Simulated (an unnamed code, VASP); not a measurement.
## TlCl in two plane-wave programs

Aim: how closely do two programs agree when they are given the same cell, functional and k mesh? The cell is taken from a series of runs on this material, whose earlier steps may have relaxed, scaled, displaced or heated it; both programs get it as it stands.

Program: the unnamed code. Level of theory: plane waves, with VASP 6.6.1 beside it; LDA. Results are calculated unless marked as measured.

## Step 1: The starting structure

The structure is cubic, space group Pm-3m (No. 221). Conventional cell: a = 3.693 Å, b = 3.693 Å, c = 3.693 Å, α = 90.00°, β = 90.00°, γ = 90.00°. Nearest to Tl lie 8 Cl at 3.20 Å. Cl has 8 Tl at 3.20 Å nearest. Farther neighbours and most contacts between anions are not listed.

## Step 2: unnamed code: single point, LDA

Unnamed-code runs on norm-conserving files, of PseudoDojo where its log says so.

A single point takes one fixed geometry, so differences don't come from the geometry; what else differs is listed under the comparison.

input.yaml

```yaml
crystal:
  lattice:
    - [3.6928334506, 0.0, 0.0]
    - [0.0, 3.6928334506, 0.0]
    - [0.0, 0.0, 3.6928334506]
  atoms:
    - { symbol: Tl, position: [0.0, 0.0, 0.0] }
    - { symbol: Cl, position: [0.5, 0.5, 0.5] }
kpoints:
  mp_grid: { grid: [8, 8, 8] }
  band_path:
    path:
      - [[0.0, 0.0, 0.0], [0.0, 0.5, 0.0], [0.5, 0.5, 0.0], [0.0, 0.0, 0.0], [0.5, 0.5, 0.5], [0.0, 0.5, 0.0]]
      - [[0.5, 0.5, 0.5], [0.5, 0.5, 0.0]]
    npoints: 8
hamiltonian:
  xc: lda
  pseudopotentials: { kind: nc }
scf:
  occupations: { method: gaussian, width: 0.01 }
  n_extra_bands: 8
output:
  eigenvalues: true
  boltztrap: { nscf_kmesh: [14, 14, 14] }
checkpoint:
  read: start.run
  write: ck
  compress: false
  write_wavefunctions: false
  write_every: 100000
```

Command:

```sh
> dft run input.yaml --threads 4 --pin off --max-ram 9216MiB --backend cpu --events-out ev --progress --plain --runs-dir out
```

What it wrote:

```text
scf.n_extra_bands = 8 over 10 filled bands (N_el = 20.0): the run solves 18 bands
Engine: dft, x86_64-unknown-linux-gnu
Pseudopotentials: kind: nc
Pseudopotential: Tl, nc, valence charge 13, recommended cutoff 843.552974 eV (normal), Tl.nc.paw (PseudoDojo's, or run here from an input of PseudoDojo's: the run reads no file of this project's for it)
Pseudopotential: Cl, nc, valence charge 7, recommended cutoff 761.918815 eV (normal), Cl.nc.paw (PseudoDojo's, or run here from an input of PseudoDojo's: the run reads no file of this project's for it)
Functional definition: SPW92
  exchange = slater_x
  correlation = pw_c
Crystal: 2 atoms, lattice volume = 50.359 Å³
Basis set: ecut = 843.552974 eV, 2801 PW (Γ)
Bands: 18, of which v1, the nominal top of the filled ones, is band 10 counted from 1 (9 counted from 0)
Symmetry: 48 space group operations
Space group: Pm-3m (ITA 221), of the structure as read, at distance tolerance 3.7e-5 Å
k-points: 35 of 512
Non-local potential: Tl, projectors of the file, l = 0: 2, l = 1: 2, l = 2: 2
Non-local potential: Cl, projectors of the file, l = 0: 2, l = 1: 2, l = 2: 2
Initial density: read from a saved state, or passed on in memory by an earlier SCF of this step, an earlier step, the calling program or the single point that the run made first
Initial wavefunctions: pseudopotential atomic-orbital guess
Functional: x = slater, c = lda
iter 1 solved again at ethr=2.01e-8 eV; its pass at ethr=3.10e-3 eV (dr2=4.01e-6 eV) is discarded
SCF iter   1: F=—  HF=-2099.124397 eV  |F-HF|=—  |Δ(HF+E_count)|=         —  Δρ=3.31e-7  dr2=1.79e-11  ethr=2.01e-8  ⟨swp⟩=5.0  Hψ=6801  notcnv=0
eigensolver tolerance schedule: the retry pair's looser diagonalisation over-reported the residual by 223980.63 of it (diagonalisation noise at an unbounded share of the residual, at the tolerance the schedule requests for it); recorded, not acted on — ethr = c·dr2/N_el stays at c = 1.0e-1
preconditioner: auto → none  [insulator: Δε(μ)=1.573 eV  Ē_g=17.063 eV  σ=0.010 eV  W_gap=1.00  n_scr=6 (ndim 8)  ℏωp=23.4 eV  f_vac=0.000  D(μ)=0.00/eV (n_scr^D=0)  ε∞_Penn≈2.9]
SCF iter   2: F=-2099.124397 eV  HF=-2099.124397 eV  |F-HF|=8.19e-12  |Δ(HF+E_count)|=   2.27e-7  Δρ=2.15e-7  dr2=1.07e-11  ethr=1.00e-12  ⟨swp⟩=7.3  Hψ=2808  notcnv=0
SCF 1 converged in 2 iterations: F = -2099.124397 eV  dr2 = 1.07e-11
NSCF: frozen V_eff on 50 k-points
NSCF: frozen V_eff on 120 k-points
SCF converged after 2 iterations
Free energy (F): -2099.124397 eV
Harris-Foulkes:  -2099.124397 eV  (|F-HF|=8.19e-12)
Internal energy: -2099.124397 eV  (E = F + TS)
E sigma→0 (E₀):  -2099.124397 eV
Fermi energy:    7.545383 eV
--- Per-component energies (eV) ---
  E_band       = -14.876594
  E_kinetic    = 1004.905866
  E_local      = -1098.273711  (includes V_loc(G=0)·N_el)
  E_nonlocal   = -224.589678
  E_hartree    = 346.256816
  E_xc         = -636.930393
  E_vxc        = -389.432626  (∫ρ·V_xc dr)
  E_ewald      = -1490.493297
  E_smearing   = -0.000000  (= −TS)
  E_closure    = -0.000000  (closes the sum)
  Σ components = -2099.124397   (vs F -2099.124397, Δ=0.00e0)
--- Band table (eV; the first three rows and the last of 35) ---
  k-point 0: bands = [... 6 lower, 1.7526, 4.6858, 4.6858, 4.6858, 14.0429, 14.0429, 14.8327, 14.8327, ... 4 higher]
  k-point 1: bands = [... 6 lower, 1.5208, 4.7645, 4.7645, 4.8778, 12.9312, 14.1281, 14.5624, 14.5624, ... 4 higher]
  k-point 2: bands = [... 6 lower, 1.0264, 4.9622, 4.9622, 5.3869, 11.0704, 13.9351, 13.9351, 14.3661, ... 4 higher]
  k-point 34: bands = [... 6 lower, 4.1672, 4.1672, 4.1672, 4.5493, 8.6110, 8.6110, 8.6110, 19.9970, ... 4 higher]
```

Run time: 15 s. Hardware: 4 threads of AMD EPYC (Zen 3), shared host; peak memory 0.39 GiB.

## Step 3: VASP: single point, LDA

The same cell, functional (in two slightly different forms), mesh and smearing now go to VASP, with its own data sets.

Lines of VASP's logs that name or quote its potential files are left out.

INCAR

```
SYSTEM = TlCl
  PREC = Accurate
  ENCUT = 520
  EDIFF = 1E-7
  ISMEAR = 0
  SIGMA = 0.01
  LREAL = .False.
  LASPH = .True.
  NELM = 60
  ALGO = Normal
  ISIF = 2
  LWAVE = .False.
  LCHARG = .False.
  NBANDS = 17
```

POSCAR

```
TlCl
1.0
    3.6928334506      0.0000000000      0.0000000000
    0.0000000000      3.6928334506      0.0000000000
    0.0000000000      0.0000000000      3.6928334506
Tl Cl
1 1
Direct
    0.0000000000      0.0000000000      0.0000000000
    0.5000000000      0.5000000000      0.5000000000
```

KPOINTS

```
Automatic mesh
0
Gamma
  8 8 8
  0 0 0
```

The projector-augmented-wave data sets are Tl_d and Cl (LDA family, release 64).

Command:

```sh
> mpirun -np 1 vasp_std > vasp.out
```

What it wrote:

```text
[banner, memory and clock lines left out]
POSCAR found type information on POSCAR TlCl
 POSCAR found :  2 types and       2 ions
 LDA part: xc-table for (Slater(with rela. corr.)+CA(PZ))
 , standard interpolation
 POSCAR, INCAR and KPOINTS ok, starting setup
 FFT: planning ... GRIDC
 FFT: planning ... GRID_SOFT
 FFT: planning ... GRID
 WAVECAR not read
 entering main loop
N       E                     dE             d eps       ncg     rms          rms(c)
DAV:   1     0.100965931805E+03    0.10097E+03   -0.99790E+03  1222   0.105E+03
DAV:   2    -0.371810598727E+01   -0.10468E+03   -0.10102E+03  1515   0.239E+02
DAV:   3    -0.727435761339E+01   -0.35563E+01   -0.35472E+01  1402   0.394E+01
DAV:   4    -0.729878949147E+01   -0.24432E-01   -0.24429E-01  1532   0.376E+00
DAV:   5    -0.729911274208E+01   -0.32325E-03   -0.32324E-03  1507   0.404E-01    0.402E+00
DAV:   6    -0.703095381220E+01    0.26816E+00   -0.48936E-01  1319   0.400E+00    0.258E+00
DAV:   7    -0.701071579135E+01    0.20238E-01   -0.74624E-02  1426   0.142E+00    0.142E+00
DAV:   8    -0.700676073635E+01    0.39551E-02   -0.12871E-02  1330   0.737E-01    0.250E-01
DAV:   9    -0.700646512917E+01    0.29561E-03   -0.85057E-04  1443   0.171E-01    0.101E-01
DAV:  10    -0.700648498312E+01   -0.19854E-04   -0.25891E-04  1389   0.883E-02    0.472E-02
DAV:  11    -0.700647563446E+01    0.93487E-05   -0.35145E-05  1356   0.365E-02    0.194E-02
DAV:  12    -0.700647576608E+01   -0.13163E-06   -0.22234E-06  1370   0.895E-03    0.815E-03
DAV:  13    -0.700647576145E+01    0.46307E-08   -0.45325E-08   910   0.173E-03
   1 F= -.70064758E+01 E0= -.70064758E+01  d E =-.435889E-61
```

Parts of OUTCAR (step 3):

```text
 ion  position               nearest neighbor table
   1  0.000  0.000  0.000-   2 3.20   2 3.20   2 3.20   2 3.20   2 3.20   2 3.20   2 3.20   2 3.20

   2  0.500  0.500  0.500-   1 3.20   1 3.20   1 3.20   1 3.20   1 3.20   1 3.20   1 3.20   1 3.20

----------------------------------------------------------------------------------------

  volume of cell :      50.3592

  direct lattice vectors                    reciprocal lattice vectors
     3.692833451  0.000000000  0.000000000     0.270794774  0.000000000  0.000000000
     0.000000000  3.692833451  0.000000000     0.000000000  0.270794774  0.000000000
     0.000000000  0.000000000  3.692833451     0.000000000  0.000000000  0.270794774

 Following reciprocal coordinates:
            Coordinates               Weight
  0.000000  0.000000  0.000000      1.000000
  0.125000  0.000000  0.000000      6.000000
  0.250000  0.000000  0.000000      6.000000
  0.375000  0.000000  0.000000      6.000000
  0.500000  0.000000  0.000000      3.000000
  0.125000  0.125000  0.000000     12.000000
  0.250000  0.125000  0.000000     24.000000
  0.375000  0.125000  0.000000     24.000000
  0.500000  0.125000  0.000000     12.000000
  0.250000  0.250000  0.000000     12.000000
  0.375000  0.250000  0.000000     24.000000
  0.500000  0.250000  0.000000     12.000000
  0.375000  0.375000  0.000000     12.000000
  0.500000  0.375000  0.000000     12.000000
  0.500000  0.500000  0.000000      3.000000
  0.125000  0.125000  0.125000      8.000000
  0.250000  0.125000  0.125000     24.000000
  0.375000  0.125000  0.125000     24.000000
  0.500000  0.125000  0.125000     12.000000
  0.250000  0.250000  0.125000     24.000000
  0.375000  0.250000  0.125000     48.000000
  0.500000  0.250000  0.125000     24.000000
  0.375000  0.375000  0.125000     24.000000
  0.500000  0.375000  0.125000     24.000000
 [... further k-points ...]
   k-points           NKPTS =     35   k-points in BZ     NKDIM =     35   number of bands    NBANDS=     17
   number of dos      NEDOS =    301   number of ions     NIONS =      2
[...]
1     -10.1401      2.00000
      2      -6.2764      2.00000
      3      -6.1302      2.00000
      4      -6.1231      2.00000
      5      -6.0965      2.00000
      6      -6.0175      2.00000
      7      -1.2916      2.00000
      8       0.1844      2.00000
      9       1.9606      2.00000
     10       2.3290      2.00000
     11       7.8419      0.00000
     12       8.8566      0.00000
     13      11.6708      0.00000
     14      12.6983      0.00000
     15      15.2984      0.00000
     16      16.0686      0.00000
     17      16.8069      0.00000

 k-point    14 :       0.5000    0.3750    0.0000
  band No.  band energies     occupation
      1     -10.1127      2.00000
      2      -6.2675      2.00000
      3      -6.1416      2.00000
      4      -6.1216      2.00000
      5      -6.0813      2.00000
      6      -5.9801      2.00000
      7      -1.0649      2.00000
      8       0.1942      2.00000
      9       1.3217      2.00000
     10       2.3451      2.00000
     11       8.1255      0.00000
     12       8.7828      0.00000
     13      11.9685      0.00000
     14      12.4224      0.00000
     15      15.3229      0.00000
     16      15.9879      0.00000
     17      16.0431      0.00000

 k-point    15 :       0.5000    0.5000    0.0000
  band No.  band energies     occupation
      1     -10.0915      2.00000
      2      -6.2581      2.00000
      3      -6.1360      2.00000
      4      -6.1360      2.00000
      5      -6.0601      2.00000
      6      -5.9406      2.00000
      7      -0.0638      2.00000
      8      -0.0638      2.00000
      9       0.1314      2.00000
     10       2.3482      2.00000
     11       8.6584      0.00000
     12       8.6584      0.00000
     13      11.9845      0.00000
     14      12.6083      0.00000
     15      15.0834      0.00000
     16      15.0834      0.00000
     17      15.7820      0.00000

 k-point    16 :       0.1250    0.1250    0.1250
  band No.  band energies     occupation
      1     -10.4728      2.00000
      2      -6.3307      2.00000
      3      -6.3307      2.00000
      4      -6.0812      2.00000
      5      -6.0812      2.00000
      6      -6.0777      2.00000
      7      -1.5577      2.00000
      8       1.5450      2.00000
      9       1.5450      2.00000
     10       2.8146      2.00000
     11       9.8429      0.00000
     12      10.1311      0.00000
     13      10.1311      0.00000
     14      13.0739      0.00000
     15      13.0739      0.00000
     16      17.2505      0.00000
     17      17.2506      0.00000

 [... further k-points ...]

------------------------ aborting loop because EDIFF is reached ----------------------------------------

  FORCE on cell =-STRESS in cart. coord.  units (eV):
  Direction    XX          YY          ZZ          XY          YZ          ZX
  --------------------------------------------------------------------------------------
  augment    81.80739    81.80739    81.80739     0.00000     0.00000    -0.00000
  -------------------------------------------------------------------------------------
  Total        0.0125955      0.0125955      0.0125955     -0.0000000      0.0000000      0.0000000
  in kB        0.4007250      0.4007250      0.4007250     -0.0000000      0.0000000      0.0000000
  external PRESSURE =       0.4007250 kB  Pullay stress =       0.0000000 kB

 VOLUME and BASIS-vectors are now :
 -----------------------------------------------------------------------------
  energy-cutoff  :      520.00
  volume of cell :       50.36
      direct lattice vectors                 reciprocal lattice vectors
     3.692833451  0.000000000  0.000000000     0.270794774  0.000000000  0.000000000
     0.000000000  3.692833451  0.000000000     0.000000000  0.270794774  0.000000000
     0.000000000  0.000000000  3.692833451     0.000000000  0.000000000  0.270794774

 POSITION                                       TOTAL-FORCE (eV/Angst)
 -----------------------------------------------------------------------------------
      0.00000      0.00000      0.00000         0.000000      0.000000      0.000000
      1.84642      1.84642      1.84642         0.000000      0.000000      0.000000
 -----------------------------------------------------------------------------------
    total drift:                               -0.000000      0.000000      0.000000

  FREE ENERGIE OF THE ION-ELECTRON SYSTEM (eV)
  ---------------------------------------------------
  free  energy   TOTEN  =        -7.0064757615 eV

  energy  without entropy=       -7.0064757615  energy(sigma->0) =       -7.00647576

[... 8 further parts left out ...]
```

The run ends at a pressure of 0.04 GPa.

## Step 4: Side by side

Known differences besides the potentials themselves: the two LDA forms differ slightly; the cutoff is 843.553 eV in the unnamed code and 520 eV in VASP; VASP's log shows a relativistic correction to its local exchange, the unnamed code's none. Total energies have different zeros and are not compared.

The two programs side by side:

```tsv
quantity	unnamed code	VASP	difference
gap on the k mesh (eV)	1.573	1.542	+0.031
```

A gap on the mesh is an upper bound, since the band edges may lie between its points; neither run holds spin-orbit coupling, which can move the band edges of a compound of Tl.

## Step 5: Summary of results

```json
{
 "difference in gap on the k mesh (single point, LDA)": "0.031 eV"
}
```

In words: The difference in gap on the k mesh is 0.031 eV (single point, LDA), within the 0.08 eV picked in this series as the mark of a large difference. Such differences can come from data sets, numerical settings and the points named under the comparisons, not from the functional's error against experiment.

[Lines on the potential files, build, host, timing and source positions are cut from VASP's logs without a mark.]

[Logs are printed without paths, hosts, clocks, repeated set-up lines and the standing remarks that a program may print on its own settings, such as how far it seeks lower states.]

[Hosts, paths, dates, database ids (printed as entryN), source tags and the programs' standing remarks are cut or masked in the printed files.]

[VASP runs that did not converge can be left out without a line of their own.]
